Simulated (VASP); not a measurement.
# LuIO (P4/nmm) in VASP: single point with PBEsol

Aim: the single point of LuIO with PBEsol.

Everything below comes from runs of VASP 6.6.1. Logs are shortened: lines on timing, memory, paths and dates and some standing lists are left out, and cuts for length are marked.

## Step 1: The cell of the first run

Symmetry: P4/nmm, No. 129, tetragonal system. The conventional cell has a = 3.893 Å, b = 3.893 Å, c = 9.271 Å, α = 90.00°, β = 90.00°, γ = 90.00°. Within 2.9 Å of Lu (site symmetry 4mm) lie 4 O at 2.22 Å. Within 4.4 Å of I (site symmetry 4mm) lie 5 Lu at 3.34 to 4.05 Å and 4 O at 3.55 Å and 8 I at 3.89 to 4.31 Å. O (site symmetry -4m2) has 4 Lu at 2.22 Å and 4 O at 2.75 Å within 2.9 Å.

## Step 2: Single point, PBEsol

INCAR

```
SYSTEM = LuIO
ALGO = Normal
EDIFF = 1E-6
ENCUT = 520
GGA = PS
ISIF = 2
ISMEAR = -1
LASPH = .TRUE.
LCHARG = .FALSE.
LREAL = .FALSE.
LWAVE = .FALSE.
NBANDS = 47
NELM = 100
PREC = Accurate
SIGMA = 0.1
```

KPOINTS

```
k-points
0
G
  8 8 3
  0 0 0
```

POSCAR

```
LuIO
1.0
    3.8931030000      0.0000000000      0.0000000000
    0.0000000000      3.8931030000      0.0000000000
    0.0000000000      0.0000000000      9.2714060000
Lu I O
2 2 2
Direct
    0.7500000000      0.7500000000      0.3838600000
    0.2500000000      0.2500000000      0.6161400000
    0.2500000000      0.2500000000      0.1791800000
    0.7500000000      0.7500000000      0.8208200000
    0.7500000000      0.2500000000      0.5000000000
    0.2500000000      0.7500000000      0.5000000000
```

Potentials or basis: VASP PAW PBE potentials, release 64 (Lu, I, O).

The run is started by

```sh
$ cat potpaw_PBE.64/Lu/POTCAR potpaw_PBE.64/I/POTCAR potpaw_PBE.64/O/POTCAR > POTCAR
$ mpirun -np 1 vasp_std > vasp.out
```

OUTCAR:

```text
SYSTEM = LuIO
   EDIFF = 1E-6
   ENCUT = 520
   GGA = PS
   ISIF = 2
   ISMEAR = -1
   LASPH = .TRUE.
   LREAL = .FALSE.
   NELM = 100
   PREC = Accurate

 ion  position               nearest neighbor table
   1  0.750  0.750  0.384-   5 2.22   6 2.22   5 2.22   6 2.22   3 3.34   3 3.34   3 3.34   3 3.34
                             2 3.50   2 3.50   2 3.50   2 3.50
   2  0.250  0.250  0.616-   5 2.22   6 2.22   6 2.22   5 2.22   4 3.34   4 3.34   4 3.34   4 3.34
                             1 3.50   1 3.50   1 3.50   1 3.50
   3  0.250  0.250  0.179-   1 3.34   1 3.34   1 3.34   1 3.34
   4  0.750  0.750  0.821-   2 3.34   2 3.34   2 3.34   2 3.34
   5  0.750  0.250  0.500-   1 2.22   2 2.22   1 2.22   2 2.22
   6  0.250  0.750  0.500-   1 2.22   2 2.22   2 2.22   1 2.22

  LATTYP: Found a simple tetragonal cell.
 ALAT       =     3.8931030000
 C/A-ratio  =     2.3814951724

  Lattice vectors:

 A1 = (   3.8931030000,   0.0000000000,   0.0000000000)
 A2 = (   0.0000000000,   3.8931030000,   0.0000000000)
 A3 = (   0.0000000000,   0.0000000000,   9.2714060000)

Analysis of symmetry for initial positions (statically):
=====================================================================
 Subroutine PRICEL returns:
 Original cell was already a primitive cell.

 Routine SETGRP: Setting up the symmetry group for a
 simple tetragonal supercell.

 Subroutine GETGRP returns: Found 16 space group operations
 (whereof  4 operations were pure point group operations)
 out of a pool of 16 trial point group operations.

The static configuration has the point symmetry C_2h.
 The point group associated with its full space group is D_4h.

Analysis of symmetry for dynamics (positions and initial velocities):
=====================================================================
 Subroutine PRICEL returns:
 Original cell was already a primitive cell.

 Routine SETGRP: Setting up the symmetry group for a
 simple tetragonal supercell.

 Subroutine GETGRP returns: Found 16 space group operations
 (whereof  4 operations were pure point group operations)
 out of a pool of 16 trial point group operations.

The dynamic configuration has the point symmetry C_2h.
 The point group associated with its full space group is D_4h.

 Subroutine INISYM returns: Found 16 space group operations
 (whereof  4 operations are pure point group operations),
 and found     1 'primitive' translations

----------------------------------------------------------------------------------------

                                     Primitive cell

[... 102 lines left out ...]
   IBRION =     -1    ionic relax: 0-MD 1-quasi-New 2-CG
   NFREE  =      0    steps in history (QN), initial steepest desc. (CG)
   ISIF   =      2    stress and relaxation
   ISYM   =      2    0-nonsym 1-usesym 2-fastsym
   POTIM  = 0.5000    time-step for ionic-motion
   TEBEG  =    0.0;   TEEND  =   0.0 temperature during run
   PSTRESS=    0.0 pullay stress
   NELECT =      76.0000    total number of electrons
   NUPDOWN=      -1.0000    fix difference up-down
   EMIN   =  10.00;   EMAX   =-10.00  energy-range for DOS
   EFERMI =   0.00;   METHOD = LEGACY
   ISMEAR =    -1;   SIGMA  =   0.10  broadening in eV -4-tet -1-fermi 0-gaus
   EFERMI_NEDOS =   21; number of points for ismear=-14 and -15
   IALGO  =     38    algorithm
   IMIX   =      4    mixing-type and parameters
     AMIX     =   0.40;   BMIX     =  1.00
     AMIX_MAG =   1.60;   BMIX_MAG =  1.00
  volume/ion in A,a.u.               =      23.42       158.05
  Fermi-wavevector in a.u.,A,eV,Ry     =   1.333829  2.520572 24.206131  1.779100
  Thomas-Fermi vector in A             =   2.462657
   LORBIT       =      0    0 simple, 1 ext, 2 COOP (PROOUT), +10 PAW based schemes
   GGA     = PS    functional components
   LHFCALC =     F    Hartree Fock is set to
   AEXX    =    0.0000 exact exchange contribution
   IVDW    =     0    specifies the selected vdW correction
   LEPSILON=     F    determine dielectric tensor
   LRPA    =     F    only Hartree local field effects (RPA)
 non-spin polarized calculation
  energy-cutoff  :      520.00
  volume of cell :      140.52
 maximum number of plane-waves:      3812
 NGX is ok and might be reduce to    30
   NGX = 15   NGY = 15   NGZ = 35

 number of electron      75.9999992 magnetization

 Free energy of the ion-electron system (eV)
  ---------------------------------------------------
  ext. energy  EPLUGINS =         0.00000000
  ---------------------------------------------------
  free energy    TOTEN  =       -39.82864498 eV

  energy without entropy =      -39.82864489  energy(sigma->0) =      -39.82864494

 E-fermi :   4.2208     XC(G=0):  -9.9347

 val. band max:        2.6085344805   @ k =   0.3750   0.0000   0.0000
 cond. band min:       5.7972024101   @ k =   0.5000   0.5000   0.0000
 fundamental gap:      3.1886679296
 Fermi energy:         4.2208315313

 k-point     1 :       0.0000    0.0000    0.0000
  band No.  band energies     occupation
      1     -52.2326      2.00000
      2     -52.2113      2.00000
      3     -23.3017      2.00000
      4     -22.9589      2.00000
      5     -22.9589      2.00000
      6     -22.9569      2.00000
[... 1189 lines left out ...]
     46       8.4341      0.00000
     47       8.8242      0.00000

 [... further k-points ...]

------------------------ aborting loop because EDIFF is reached ----------------------------------------

  FORCE on cell =-STRESS in cart. coord.  units (eV):
  Direction    XX          YY          ZZ          XY          YZ          ZX
  --------------------------------------------------------------------------------------
  -------------------------------------------------------------------------------------
  Total       -3.3888429     -3.3888429     -2.1338537     -0.0000000      0.0000000      0.0000000
  in kB      -38.6388896    -38.6388896    -24.3297606     -0.0000000      0.0000000      0.0000000
  external PRESSURE =     -33.8691799 kB  Pullay stress =       0.0000000 kB

 VOLUME and BASIS-vectors are now :
 -----------------------------------------------------------------------------
  energy-cutoff  :      520.00
  volume of cell :      140.52
      direct lattice vectors                 reciprocal lattice vectors
     3.893103000  0.000000000  0.000000000     0.256864511  0.000000000  0.000000000
     0.000000000  3.893103000  0.000000000     0.000000000  0.256864511  0.000000000
     0.000000000  0.000000000  9.271406000     0.000000000  0.000000000  0.107858506

 POSITION                                       TOTAL-FORCE (eV/Angst)
 -----------------------------------------------------------------------------------
      2.91983      2.91983      3.55892        -0.000000     -0.000000      0.433744
      0.97328      0.97328      5.71248         0.000000      0.000000     -0.433744
      0.97328      0.97328      1.66125         0.000000      0.000000      0.202888
      2.91983      2.91983      7.61016         0.000000      0.000000     -0.202888
      2.91983      0.97328      4.63570         0.000000      0.000000     -0.000000
      0.97328      2.91983      4.63570         0.000000      0.000000      0.000000
 -----------------------------------------------------------------------------------
    total drift:                                0.000000      0.000000     -0.000000

  FREE ENERGIE OF THE ION-ELECTRON SYSTEM (eV)
  ---------------------------------------------------
  free  energy   TOTEN  =       -39.8286449848 eV

  energy  without entropy=      -39.8286448883  energy(sigma->0) =      -39.82864494
```

OSZICAR:

```text
N       E                     dE             d eps       ncg     rms          rms(c)
DAV:   1     0.776967610689E+03    0.77697E+03   -0.29861E+04  4229   0.479E+03
DAV:   2     0.106603820771E+03   -0.67036E+03   -0.63154E+03  3434   0.885E+02
DAV:   3    -0.285154258970E+02   -0.13512E+03   -0.13145E+03  3217   0.209E+02
DAV:   4    -0.439722610881E+02   -0.15457E+02   -0.15339E+02  4032   0.640E+01
DAV:   5    -0.450349624083E+02   -0.10627E+01   -0.10595E+01  4857   0.141E+01    0.164E+01
DAV:   6    -0.397747925061E+02    0.52602E+01   -0.22648E+01  5235   0.451E+01    0.747E+00
DAV:   7    -0.399612851207E+02   -0.18649E+00   -0.39475E+00  4098   0.123E+01    0.496E+00
DAV:   8    -0.399679945394E+02   -0.67094E-02   -0.21709E+00  5096   0.178E+01    0.263E+00
DAV:   9    -0.398108285835E+02    0.15717E+00   -0.72297E-01  5074   0.139E+01    0.743E-01
DAV:  10    -0.398275197467E+02   -0.16691E-01   -0.22256E-01  3670   0.214E+00    0.316E-01
DAV:  11    -0.398283824865E+02   -0.86274E-03   -0.68899E-03  4017   0.130E+00    0.102E-01
DAV:  12    -0.398286270447E+02   -0.24456E-03   -0.18080E-03  4106   0.323E-01    0.343E-02
DAV:  13    -0.398286584885E+02   -0.31444E-04   -0.16775E-04  4329   0.201E-01    0.415E-02
DAV:  14    -0.398286461395E+02    0.12349E-04   -0.40606E-05  4298   0.110E-01    0.225E-02
DAV:  15    -0.398286435212E+02    0.26183E-05   -0.47278E-05  4601   0.701E-02    0.430E-03
DAV:  16    -0.398286446118E+02   -0.10906E-05   -0.10071E-05  3596   0.201E-02    0.376E-03
DAV:  17    -0.398286449848E+02   -0.37297E-06   -0.54502E-07  2086   0.106E-02
   1 F= -.39828645E+02 E0= -.39828645E+02  d E =-.964900E-07
```

stdout:

```text
POSCAR found type information on POSCAR LuI O
 POSCAR found :  3 types and       6 ions
 scaLAPACK will be used
 -----------------------------------------------------------------------------
|                                                                             |
|                                                                             |
|     You enforced a specific xc type in the INCAR file but a different       |
|     I HOPE YOU KNOW WHAT YOU ARE DOING!                                     |
|                                                                             |
 -----------------------------------------------------------------------------

 LDA part: xc-table for (Slater+PW92), standard interpolation
 POSCAR, INCAR and KPOINTS ok, starting setup
 FFT: planning ... GRIDC
 FFT: planning ... GRID_SOFT
 FFT: planning ... GRID
 WAVECAR not read
 entering main loop
```

Run time: 7 min. Hardware: 1 thread of Intel Xeon 8259CL, shared host; peak memory 0.36 GiB.

What came out:

| Item | Value |
| --- | --- |
| Free energy | -39.8286 eV |
| Pressure | -3.4 GPa |
| Largest force | 0.434 eV/Å |
| Band gap on the k mesh | 3.19 eV (least direct gap 3.36 eV) |

Forces on the atoms (eV/Å):
```
Lu   0.000  0.000  0.434
Lu   0.000  0.000 -0.434
I    0.000  0.000  0.203
I    0.000  0.000 -0.203
O    0.000  0.000  0.000
O    0.000  0.000  0.000
```

Stress tensor (GPa, compression positive):
```
-3.86  0.00  0.00
 0.00 -3.86  0.00
 0.00  0.00 -2.43
```

Caveat: the cell stands under tension; the PAW data sets were made with another functional, which shifts forces and pressure a little; spin-orbit coupling is left out, which moves the levels of the heavy elements; an odd mesh through Γ misses points on the zone boundary, where band edges can lie; this functional lacks dispersion, which binds the layers, so the pressure and a relaxed spacing across them are unreliable.
